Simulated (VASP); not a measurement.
# GaIr (Pm-3m) in VASP: notebook, part 2 of 2

VASP 6.6.1. The steps go on from the part before.

## 3. Single point, r2SCAN (14.69 Å³/atom)

This run uses another cell than the first one, of 14.69 Å³/atom.

The input, POSCAR:

```
GaIr
1.0
    3.0854944034      0.0000000000      0.0000000000
    0.0000000000      3.0854944034      0.0000000000
    0.0000000000      0.0000000000      3.0854944034
Ga Ir
1 1
Direct
    0.0000000000      0.0000000000      0.0000000000
    0.5000000000      0.5000000000      0.5000000000
```

The input, INCAR.step1:

```
PREC = Accurate ; ENCUT = 520
ISMEAR = 0 ; SIGMA = 0.1
LREAL = F ; LASPH = T
NELM = 60 ; NBANDS = 18
GGA = PE ; ALGO = Normal
EDIFF = 1E-4 ; LWAVE = T
LCHARG = F
```

The input, INCAR.step2:

```
PREC = Accurate ; ENCUT = 520
EDIFF = 1E-6 ; ISMEAR = 0
SIGMA = 0.1 ; LREAL = F
LASPH = T ; NELM = 60
ALGO = Normal ; ISIF = 2
LWAVE = F ; LCHARG = F
METAGGA = R2SCAN ; LMIXTAU = T
NBANDS = 18 ; ISTART = 1
```

The input, KPOINTS:

```
Automatic mesh
0
Gamma
  14 14 14
```

Potentials or basis: VASP PAW PBE potentials, release 64 (Ga_d, Ir).

The run is started by

```sh
$ cat potpaw_PBE.64/Ga_d/POTCAR potpaw_PBE.64/Ir/POTCAR > POTCAR
$ cp INCAR.step1 INCAR
$ mpirun -np 1 vasp_std > vasp.out
$ cp INCAR.step2 INCAR
$ mpirun -np 1 vasp_std > vasp.out
```

OUTCAR:

```text
PREC = Accurate
   ENCUT = 520
   EDIFF = 1E-6
   ISMEAR = 0
   LREAL = F
   LASPH = T
   NELM = 60
   ISIF = 2
   METAGGA = R2SCAN
   ISTART = 1

 ion  position               nearest neighbor table
   1  0.000  0.000  0.000-   2 2.67   2 2.67   2 2.67   2 2.67   2 2.67   2 2.67   2 2.67   2 2.67

   2  0.500  0.500  0.500-   1 2.67   1 2.67   1 2.67   1 2.67   1 2.67   1 2.67   1 2.67   1 2.67

  LATTYP: Found a simple cubic cell.
 ALAT       =     3.0854944034

  Lattice vectors:

 A1 = (   3.0854944034,   0.0000000000,   0.0000000000)
 A2 = (   0.0000000000,   3.0854944034,   0.0000000000)
 A3 = (   0.0000000000,   0.0000000000,   3.0854944034)

Analysis of symmetry for initial positions (statically):
=====================================================================
 Subroutine PRICEL returns:
 Original cell was already a primitive cell.

 Routine SETGRP: Setting up the symmetry group for a
 simple cubic supercell.

 Subroutine GETGRP returns: Found 48 space group operations
 (whereof 48 operations were pure point group operations)
 out of a pool of 48 trial point group operations.

The static configuration has the point symmetry O_h .

[... 159 lines left out ...]
  energy without entropy =      -64.64817299  energy(sigma->0) =      -64.64928370

 E-fermi :   8.8931     XC(G=0): -14.4213

 val. band max:        8.8922720222   @ k =   0.4286   0.4286   0.0000
 cond. band min:       8.9431816468   @ k =   0.5000   0.3571   0.0000
 fundamental gap:      0.0509096246
 Fermi energy:         8.8931011990

 k-point     1 :       0.0000    0.0000    0.0000
  band No.  band energies     occupation
      1      -7.1372      2.00000
      2      -7.1372      2.00000
      3      -6.9278      2.00000
      4      -6.9278      2.00000
      5      -6.9278      2.00000
      6      -3.8970      2.00000
[... 481 lines left out ...]
      5      -6.9307      2.00000
      6      -0.7859      2.00000
[... 10 lines left out ...]
     17      23.5412      0.00000
     18      24.4083      0.00000

 [... further k-points ...]

------------------------ aborting loop because EDIFF is reached ----------------------------------------

  FORCE on cell =-STRESS in cart. coord.  units (eV):
  Direction    XX          YY          ZZ          XY          YZ          ZX
  --------------------------------------------------------------------------------------
  -------------------------------------------------------------------------------------
  Total       -2.1256540     -2.1256540     -2.1256540      0.0000000     -0.0000000      0.0000000
  in kB     -115.9388185   -115.9388185   -115.9388185      0.0000000     -0.0000000      0.0000000
  external PRESSURE =    -115.9388185 kB  Pullay stress =       0.0000000 kB

 VOLUME and BASIS-vectors are now :
 -----------------------------------------------------------------------------
  energy-cutoff  :      520.00
  volume of cell :       29.37
      direct lattice vectors                 reciprocal lattice vectors
     3.085494403  0.000000000  0.000000000     0.324097169  0.000000000  0.000000000
     0.000000000  3.085494403  0.000000000     0.000000000  0.324097169  0.000000000
     0.000000000  0.000000000  3.085494403     0.000000000  0.000000000  0.324097169

 POSITION                                       TOTAL-FORCE (eV/Angst)
 -----------------------------------------------------------------------------------
      0.00000      0.00000      0.00000         0.000000      0.000000      0.000000
      1.54275      1.54275      1.54275         0.000000      0.000000      0.000000
 -----------------------------------------------------------------------------------
    total drift:                                0.000000      0.000000     -0.000000

  FREE ENERGIE OF THE ION-ELECTRON SYSTEM (eV)
  ---------------------------------------------------
  free  energy   TOTEN  =       -64.6503944194 eV

  energy  without entropy=      -64.6481729876  energy(sigma->0) =      -64.64928370
```

OUTCAR.step1:

```text
PREC = Accurate
   ENCUT = 520
   ISMEAR = 0
   LREAL = F
   LASPH = T
[... 726 lines left out ...]
 -----------------------------------------------------------------------------------
      0.00000      0.00000      0.00000         0.000000      0.000000      0.000000
      1.54275      1.54275      1.54275         0.000000      0.000000      0.000000
 -----------------------------------------------------------------------------------
    total drift:                                0.000000      0.000000     -0.000000

  FREE ENERGIE OF THE ION-ELECTRON SYSTEM (eV)
  ---------------------------------------------------
  free  energy   TOTEN  =       -12.4923999353 eV

  energy  without entropy=      -12.4894948008  energy(sigma->0) =      -12.49094737
```

OSZICAR.step1:

```text
N       E                     dE             d eps       ncg     rms          rms(c)
DAV:   1     0.130237210867E+03    0.13024E+03   -0.11235E+04  4742   0.207E+03
DAV:   2    -0.419551059283E+01   -0.13443E+03   -0.12835E+03  4336   0.370E+02
DAV:   3    -0.128322266462E+02   -0.86367E+01   -0.85406E+01  4834   0.852E+01
DAV:   4    -0.129565920265E+02   -0.12437E+00   -0.12427E+00  5072   0.102E+01
DAV:   5    -0.129591673883E+02   -0.25754E-02   -0.25752E-02  5358   0.137E+00    0.102E+01
DAV:   6    -0.125689567351E+02    0.39021E+00   -0.15813E+00  4736   0.110E+01    0.320E+00
DAV:   7    -0.125122575025E+02    0.56699E-01   -0.11795E-01  6200   0.615E+00    0.219E+00
DAV:   8    -0.124931283081E+02    0.19129E-01   -0.24615E-02  6456   0.153E+00    0.280E-01
DAV:   9    -0.124924020644E+02    0.72624E-03   -0.17990E-03  5378   0.760E-01    0.654E-02
DAV:  10    -0.124923999353E+02    0.21292E-05   -0.10709E-04  3108   0.116E-01
   1 F= -.12492400E+02 E0= -.12490947E+02  d E =-.290513E-02
```

It took 1.9 min on 1 thread of AMD EPYC 9R45 (Zen 5), shared host; peak memory 0.17 GiB.

What came out:

| Property | Result |
| --- | --- |
| Free energy | -64.6504 eV |
| Pressure | -11.6 GPa |
| Band gap on the k mesh | zero (bands 11 and 12 overlap by 0.68 eV) |

Caveat: the cell stands under tension; the PAW data sets were made with another functional, which shifts forces and pressure a little; spin-orbit coupling is left out, which moves the levels of the heavy elements.

## 4. Relaxation of cell and atoms, r2SCAN

This run uses another cell than the first one, of 13.55 Å³/atom.

The input, POSCAR:

```
GaIr
1.0
    3.0040000000      0.0000000000      0.0000000000
    0.0000000000      3.0040000000      0.0000000000
    0.0000000000      0.0000000000      3.0040000000
Ga Ir
1 1
Direct
    0.0000000000      0.0000000000      0.0000000000
    0.5000000000      0.5000000000      0.5000000000
```

The input, INCAR.step1:

```
SYSTEM = GaIr
PREC = Accurate
ENCUT = 600
ISMEAR = 0
SIGMA = 0.1
LREAL = .FALSE.
LASPH = .TRUE.
NELM = 60
GGA = PE
ALGO = Normal
EDIFF = 1E-4
LWAVE = .TRUE.
LCHARG = .FALSE.
```

The input, INCAR.step2:

```
SYSTEM = GaIr
PREC = Accurate
ENCUT = 600
EDIFF = 1E-7
ISMEAR = 0
SIGMA = 0.1
LREAL = .FALSE.
LASPH = .TRUE.
NELM = 60
ALGO = Normal
ISIF = 3
LWAVE = .FALSE.
LCHARG = .FALSE.
METAGGA = R2SCAN
LMIXTAU = .TRUE.
IBRION = 2
NSW = 100
EDIFFG = -0.005
ISTART = 1
```

The input, KPOINTS:

```
regular mesh
0
G
  14 14 14
  0 0 0
```

The run is started by

```sh
$ cat potpaw_PBE.64/Ga_d/POTCAR potpaw_PBE.64/Ir/POTCAR > POTCAR
$ cp INCAR.step1 INCAR
$ mpirun -np 1 vasp_std > vasp.out
$ cp INCAR.step2 INCAR
$ mpirun -np 1 vasp_std > vasp.out
```

Run time: 5.3 min. Hardware: 1 thread of AMD EPYC 9R45 (Zen 5), shared host; peak memory 0.18 GiB.

It converged, with:

```
Free energy                           : -64.7106 eV
Relaxed volume                        : 13.90 Å³/atom
Relaxed cell                          : a = 3.030 Å, b = 3.030 Å, c = 3.030 Å, α = 90.00°, β = 90.00°, γ = 90.00°
Space group after relaxing (to 0.1 Å) : Pm-3m (No. 221)
Energy gained by relaxing             : 6.8 meV/atom
Ionic steps                           : 3
Pressure after relaxing               : 0.0 GPa
Band gap on the k mesh                : zero (bands 11 and 12 overlap by 0.80 eV)
```

Step by step:
| step | energy change (eV) | largest force (eV/Å) | pressure (GPa) | volume (Å³) |
| --- | --- | --- | --- | --- |
| 1 | 0.0000 | 0.0000 | 6.53 | 27.11 |
| 2 | 0.0441 | 0.0000 | -11.36 | 29.33 |
| 3 | -0.0135 | 0.0000 | 0.01 | 27.81 |

Final structure:
```
Ga Ir
1.0
     3.02966    0.00000    0.00000
     0.00000    3.02966    0.00000
     0.00000    0.00000    3.02966
Ga Ir
1 1
Direct
  0.00000 0.00000 0.00000
  0.50000 0.50000 0.50000
```

Levels at points of the mesh, in eV from the Fermi level:
| k point | band 9 | band 10 | band 11 | band 12 | band 13 | band 14 |
| --- | --- | --- | --- | --- | --- | --- |
| (0.00, 0.00, 0.00) | -1.66 | -1.66 | -1.66 | 3.99 | 3.99 | 3.99 |
| (0.50, 0.00, 0.00) | -3.87 | -3.87 | -1.61 | 0.23 | 9.02 | 11.36 |
| (0.50, 0.50, 0.00) | -3.65 | -2.87 | -2.87 | -0.22 | 2.90 | 3.59 |
| (0.50, 0.50, 0.50) | -1.51 | -0.12 | -0.12 | 3.46 | 3.46 | 3.46 |

Caveat: the PAW data sets were made with another functional, which shifts forces and pressure a little; spin-orbit coupling is left out, which moves the levels of the heavy elements.

## 5. Overview

| task | cell | cutoff (eV) | gap on the mesh (eV) | pressure (GPa) |
| --- | --- | --- | --- | --- |
| single point | a = 3.056 Å, 2 atoms | 520 | none | -5.9 |
| single point | a = 3.085 Å, 2 atoms | 520 | none | -11.6 |
| relaxation of cell and atoms | relaxed from a = 3.004 Å, 2 atoms | 600 | none | 0.0 |

Alike in all rows: level r2SCAN; potentials or basis VASP PAW PBE potentials, release 64 (Ga_d, Ir); no spin polarisation; k mesh 14 × 14 × 14; smearing gaussian 0.1 eV.

Caveats: the PAW data sets were made with another functional, which shifts forces and pressure a little; spin-orbit coupling is left out, which moves the levels of the heavy elements; the cell stands under tension (at least some runs).

Total energies depend on the potentials used, so only differences within one code and one set of settings carry meaning.

The gap in the log of VASP goes by the Fermi energy; the results here count the filled bands.